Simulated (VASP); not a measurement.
# YSi2Ni2 (I4/mmm) in VASP: a series of runs

Runs on YSi2Ni2. Level: PBEsol. Tasks: single point.

All numbers are computed with VASP 6.6.1; they aren't measurements. Logs are shortened: lines on timing, memory, paths and dates and some standing lists are left out, and cuts for length are marked.

## (1) The cell of the first run

The structure is tetragonal, space group I4/mmm (No. 139). The conventional cell has a = 3.834 Å, b = 3.834 Å, c = 9.304 Å, α = 90.00°, β = 90.00°, γ = 90.00°. Y (site symmetry 4/mmm) has 10 Si at 2.95 to 3.48 Å and 8 Ni at 3.01 Å and 4 Y at 3.83 Å within 3.9 Å. Within 3.0 Å of Si (site symmetry 4mm) lie 4 Ni at 2.24 Å and 1 Si at 2.34 Å and 4 Y at 2.95 Å. Ni (site symmetry -4m2) has 4 Si at 2.24 Å and 4 Ni at 2.71 Å and 4 Y at 3.01 Å within 3.1 Å.

## (2) Single point, PBEsol (13.68 Å³/atom)

File INCAR:

```
SYSTEM = YSi2Ni2
PREC = Accurate
ENCUT = 520
EDIFF = 1E-6
ISMEAR = 0
SIGMA = 0.1
LREAL = .FALSE.
LASPH = .TRUE.
NELM = 100
ALGO = Fast
ISIF = 2
LWAVE = .FALSE.
LCHARG = .FALSE.
GGA = PS
NBANDS = 28
```

File KPOINTS:

```
regular mesh
0
G
  12 12 12
  0 0 0
```

File POSCAR:

```
YSi2Ni2
1.0
   -1.9171912990      1.9171912990      4.6520090163
    1.9171912990     -1.9171912990      4.6520090163
    1.9171912990      1.9171912990     -4.6520090163
Y Si Ni
1 2 2
Direct
    0.0000000000      0.0000000000      0.0000000000
    0.3743898534      0.3743898534      0.0000000000
    0.6256101466      0.6256101466      0.0000000000
    0.7500000000      0.2500000000      0.5000000000
    0.2500000000      0.7500000000      0.5000000000
```

Potentials or basis: VASP PAW PBE potentials, release 64 (Y_sv, Si, Ni).

Started as:

```console
> cat potpaw_PBE.64/Y_sv/POTCAR potpaw_PBE.64/Si/POTCAR potpaw_PBE.64/Ni/POTCAR > POTCAR
> mpirun -np 1 vasp_std > vasp.out
```

OUTCAR:

```text
SYSTEM = YSi2Ni2
   PREC = Accurate
   ENCUT = 520
   EDIFF = 1E-6
   ISMEAR = 0
   LREAL = .FALSE.
   LASPH = .TRUE.
   NELM = 100
   ISIF = 2
   GGA = PS

 ion  position               nearest neighbor table
   1  0.000  0.000  0.000-   3 2.95   2 2.95   3 2.95   2 2.95   3 2.95   2 2.95   2 2.95   3 2.95
                             5 3.01   5 3.01   4 3.01   4 3.01   4 3.01   5 3.01   5 3.01   4 3.01
   2  0.374  0.374  0.000-   4 2.24   5 2.24   5 2.24   4 2.24   3 2.34   1 2.95   1 2.95   1 2.95
                             1 2.95   1 3.48
   3  0.626  0.626  0.000-   5 2.24   4 2.24   4 2.24   5 2.24   2 2.34   1 2.95   1 2.95   1 2.95
                             1 2.95   1 3.48
   4  0.750  0.250  0.500-   2 2.24   3 2.24   2 2.24   3 2.24   5 2.71   5 2.71   5 2.71   5 2.71
                             1 3.01   1 3.01   1 3.01   1 3.01
   5  0.250  0.750  0.500-   2 2.24   3 2.24   2 2.24   3 2.24   4 2.71   4 2.71   4 2.71   4 2.71
                             1 3.01   1 3.01   1 3.01   1 3.01

  LATTYP: Found a body centered tetragonal cell.
 ALAT       =     3.8343825980
 C/A-ratio  =     2.4264709624

  Lattice vectors:

 A1 = (  -1.9171912990,   1.9171912990,   4.6520090163)
 A2 = (   1.9171912990,  -1.9171912990,   4.6520090163)
 A3 = (   1.9171912990,   1.9171912990,  -4.6520090163)

Analysis of symmetry for initial positions (statically):
=====================================================================
 Subroutine PRICEL returns:
 Original cell was already a primitive cell.

 Routine SETGRP: Setting up the symmetry group for a
 body centered tetragonal supercell.

 Subroutine GETGRP returns: Found 16 space group operations
 (whereof 16 operations were pure point group operations)
 out of a pool of 16 trial point group operations.

The static configuration has the point symmetry D_4h.

Analysis of symmetry for dynamics (positions and initial velocities):
=====================================================================
 Subroutine PRICEL returns:
 Original cell was already a primitive cell.

 Routine SETGRP: Setting up the symmetry group for a
 body centered tetragonal supercell.

 Subroutine GETGRP returns: Found 16 space group operations
 (whereof 16 operations were pure point group operations)
 out of a pool of 16 trial point group operations.

The dynamic configuration has the point symmetry D_4h.

 Subroutine INISYM returns: Found 16 space group operations
 (whereof 16 operations are pure point group operations),
 and found     1 'primitive' translations

----------------------------------------------------------------------------------------

                                     Primitive cell

  volume of cell :      68.3961

  direct lattice vectors                    reciprocal lattice vectors
    -1.917191299  1.917191299  4.652009016     0.000000000  0.260798179  0.107480445
     1.917191299 -1.917191299  4.652009016     0.260798179  0.000000000  0.107480445
     1.917191299  1.917191299 -4.652009016     0.260798179  0.260798179  0.000000000

  length of vectors
     5.384462168  5.384462168  5.384462168     0.282077536  0.282077536  0.368824322

  position of ions in fractional coordinates (direct lattice)
     0.000000000  0.000000000  0.000000000
     0.374389853  0.374389853  0.000000000
     0.625610147  0.625610147  0.000000000
     0.750000000  0.250000000  0.500000000
     0.250000000  0.750000000  0.500000000

  ion indices of the primitive-cell ions
   primitive index   ion index
                 1           1
                 2           2
                 3           3
                 4           4
                 5           5

----------------------------------------------------------------------------------------

 KPOINTS: regular mesh

Automatic generation of k-mesh.
 Grid dimensions read from file:
 generate k-points for:   12   12   12

 Generating k-lattice:

  Cartesian coordinates                     Fractional coordinates (reciprocal lattice)
     0.000000000  0.021733182  0.008956704     0.083333333  0.000000000  0.000000000
     0.021733182  0.000000000  0.008956704     0.000000000  0.083333333  0.000000000
     0.021733182  0.021733182  0.000000000     0.000000000  0.000000000  0.083333333

  Length of vectors
     0.023506461  0.023506461  0.030735360

  Shift w.r.t. Gamma in fractional coordinates (k-lattice)
     0.000000000  0.000000000  0.000000000

 Subroutine IBZKPT returns following result:
 ===========================================

 Found    163 irreducible k-points:

 Following reciprocal coordinates:
            Coordinates               Weight
  0.000000  0.000000  0.000000      1.000000
  0.083333  0.000000 -0.000000      8.000000
  0.166667 -0.000000  0.000000      8.000000
  0.250000  0.000000  0.000000      8.000000
  0.333333 -0.000000  0.000000      8.000000
  0.416667 -0.000000  0.000000      8.000000
[... 16 lines left out ...]
  0.500000  0.166667  0.000000     16.000000
 -0.416667  0.166667 -0.000000     16.000000
 [... further k-points ...]
   k-points           NKPTS =    163   k-points in BZ     NKDIM =    163   number of bands    NBANDS=     28
   number of dos      NEDOS =    301   number of ions     NIONS =      5
   total plane-waves  NPLWV =  64000
   dimension x,y,z NGX =    40 NGY =   40 NGZ =   40
   dimension x,y,z NGXF=    80 NGYF=   80 NGZF=   80
   ions per type =               1   2   2
   NGX,Y,Z   is equivalent  to a cutoff of  12.35, 12.35, 12.35 a.u.
   NGXF,Y,Z  is equivalent  to a cutoff of  24.70, 24.70, 24.70 a.u.
 SYSTEM =  YSi2Ni2
   PREC   = accura    normal or accurate (medium, high low for compatibility)
   ISTART =      0    job   : 0-new  1-cont  2-samecut
   ICHARG =      2    charge: 1-file 2-atom 10-const
   ISPIN  =      1    spin polarized calculation?
   LNONCOLLINEAR =      F non collinear calculations
   LSORBIT =      F    spin-orbit coupling
   LASPH  =      T    aspherical Exc in radial PAW
   ENCUT  =  520.0 eV  38.22 Ry    6.18 a.u.  10.01 10.01 10.01*2*pi/ulx,y,z
   NELM   =    100;   NELMIN=  2; NELMDL= -5     # of ELM steps
   EDIFF  = 0.1E-05   stopping-criterion for ELM
   LREAL  =      F    real-space projection
   EDIFFG = 0.1E-04   stopping-criterion for IOM
   NSW    =      0    number of steps for IOM
   IBRION =     -1    ionic relax: 0-MD 1-quasi-New 2-CG
   NFREE  =      0    steps in history (QN), initial steepest desc. (CG)
   ISIF   =      2    stress and relaxation
   ISYM   =      2    0-nonsym 1-usesym 2-fastsym
   POTIM  = 0.5000    time-step for ionic-motion
   TEBEG  =    0.0;   TEEND  =   0.0 temperature during run
   PSTRESS=    0.0 pullay stress
   NELECT =      39.0000    total number of electrons
   NUPDOWN=      -1.0000    fix difference up-down
   EMIN   =  10.00;   EMAX   =-10.00  energy-range for DOS
   EFERMI =   0.00;   METHOD = LEGACY
   ISMEAR =     0;   SIGMA  =   0.10  broadening in eV -4-tet -1-fermi 0-gaus
   EFERMI_NEDOS =   21; number of points for ismear=-14 and -15
   IALGO  =     68    algorithm
   IMIX   =      4    mixing-type and parameters
     AMIX     =   0.40;   BMIX     =  1.00
     AMIX_MAG =   1.60;   BMIX_MAG =  1.00
  volume/ion in A,a.u.               =      13.68        92.31
  Fermi-wavevector in a.u.,A,eV,Ry     =   1.357540  2.565378 25.074369  1.842914
  Thomas-Fermi vector in A             =   2.484449
   LORBIT       =      0    0 simple, 1 ext, 2 COOP (PROOUT), +10 PAW based schemes
   GGA     = PS    functional components
   LHFCALC =     F    Hartree Fock is set to
   AEXX    =    0.0000 exact exchange contribution
   IVDW    =     0    specifies the selected vdW correction
   LEPSILON=     F    determine dielectric tensor
   LRPA    =     F    only Hartree local field effects (RPA)
 non-spin polarized calculation
 RMM-DIIS sequential band-by-band and
 Gauss-broadening in eV      SIGMA  =   0.10
  energy-cutoff  :      520.00
  volume of cell :       68.40
 maximum number of plane-waves:      1858
   NGX = 19   NGY = 19   NGZ = 19

 number of electron      38.9999998 magnetization

 Free energy of the ion-electron system (eV)
  ---------------------------------------------------
  ext. energy  EPLUGINS =         0.00000000
  ---------------------------------------------------
  free energy    TOTEN  =       -35.09348016 eV

  energy without entropy =      -35.07698467  energy(sigma->0) =      -35.08523242

 E-fermi :   8.6202     XC(G=0): -12.1244

 val. band max:        8.6158427376   @ k =  -0.2500   0.3333   0.1667
 cond. band min:       8.6255093631   @ k =  -0.3333  -0.4167   0.0833
 fundamental gap:      0.0096666255
 Fermi energy:         8.6201905022

 k-point     1 :       0.0000    0.0000    0.0000
  band No.  band energies     occupation
      1     -32.9160      2.00000
      2     -13.0863      2.00000
      3     -12.9854      2.00000
      4     -12.9854      2.00000
      5      -2.8297      2.00000
      6       1.9095      2.00000
[... 20 lines left out ...]
     27      14.5539      0.00000
     28      14.9131      0.00000

 k-point     2 :       0.0833    0.0000   -0.0000
  band No.  band energies     occupation
      1     -32.9152      2.00000
      2     -13.0853      2.00000
      3     -13.0027      2.00000
      4     -12.9835      2.00000
      5      -2.7404      2.00000
      6       1.7823      2.00000
[... 20 lines left out ...]
     27      14.7675      0.00000
     28      14.8767      0.00000

 k-point     3 :       0.1667   -0.0000    0.0000
  band No.  band energies     occupation
      1     -32.9130      2.00000
      2     -13.0827      2.00000
      3     -13.0494      2.00000
      4     -12.9786      2.00000
      5      -2.4808      2.00000
      6       1.5420      2.00000
[... 616 lines left out ...]
      3     -13.0625      2.00000
      4     -13.0137      2.00000
      5      -0.7315      2.00000
      6       0.5852      2.00000
[... 20 lines left out ...]
     27      14.6496      0.00000
     28      15.9883      0.00000

 k-point    24 :      -0.4167    0.1667   -0.0000
  band No.  band energies     occupation
      1     -32.9018      2.00000
      2     -13.2046      2.00000
      3     -13.0620      2.00000
      4     -13.0159      2.00000
      5      -1.0573      2.00000
      6       0.9544      2.00000
[... 20 lines left out ...]
     27      14.6367      0.00000
     28      16.2699      0.00000

 [... further k-points ...]

------------------------ aborting loop because EDIFF is reached ----------------------------------------

  FORCE on cell =-STRESS in cart. coord.  units (eV):
  Direction    XX          YY          ZZ          XY          YZ          ZX
  --------------------------------------------------------------------------------------
  -------------------------------------------------------------------------------------
  Total        4.5711575      4.5711575      4.4640033      0.0000000     -0.0000000      0.0000000
  in kB      107.0792526    107.0792526    104.5691669      0.0000000     -0.0000000      0.0000000
  external PRESSURE =     106.2425573 kB  Pullay stress =       0.0000000 kB

 VOLUME and BASIS-vectors are now :
 -----------------------------------------------------------------------------
  energy-cutoff  :      520.00
  volume of cell :       68.40
      direct lattice vectors                 reciprocal lattice vectors
    -1.917191299  1.917191299  4.652009016     0.000000000  0.260798179  0.107480445
     1.917191299 -1.917191299  4.652009016     0.260798179  0.000000000  0.107480445
     1.917191299  1.917191299 -4.652009016     0.260798179  0.260798179  0.000000000

 POSITION                                       TOTAL-FORCE (eV/Angst)
 -----------------------------------------------------------------------------------
      0.00000      0.00000      0.00000         0.000000      0.000000      0.000000
      0.00000      0.00000      3.48333        -0.000000     -0.000000      0.014161
      0.00000      0.00000      5.82069        -0.000000     -0.000000     -0.014161
     -0.00000      1.91719      2.32600         0.000000      0.000000      0.000000
      1.91719     -0.00000      2.32600         0.000000      0.000000      0.000000
 -----------------------------------------------------------------------------------
    total drift:                                0.000000     -0.000000     -0.000000

  FREE ENERGIE OF THE ION-ELECTRON SYSTEM (eV)
  ---------------------------------------------------
  free  energy   TOTEN  =       -35.0934801608 eV

  energy  without entropy=      -35.0769846734  energy(sigma->0) =      -35.08523242
```

It took 14 min on 1 thread of Intel Xeon Platinum 8259CL at 2.50GHz (Skylake/Cascade Lake), shared host; peak memory 0.5 GiB.

Results:

```yaml
Free_energy: -35.0935 eV
Pressure: 10.6 GPa
Largest_force: 0.014 eV/Å
Band_gap_on_the_k_mesh: zero (an odd number of electrons rules out a gap without spin polarisation)
```

Forces on the atoms (eV/Å):
```
Y    0.000  0.000  0.000
Si   0.000  0.000  0.014
Si   0.000  0.000 -0.014
Ni   0.000  0.000  0.000
Ni   0.000  0.000  0.000
```

Caveat: the cell stands under pressure; the PAW data sets were made with another functional, which shifts forces and pressure a little.

(Part 1 of 2 ends here.)
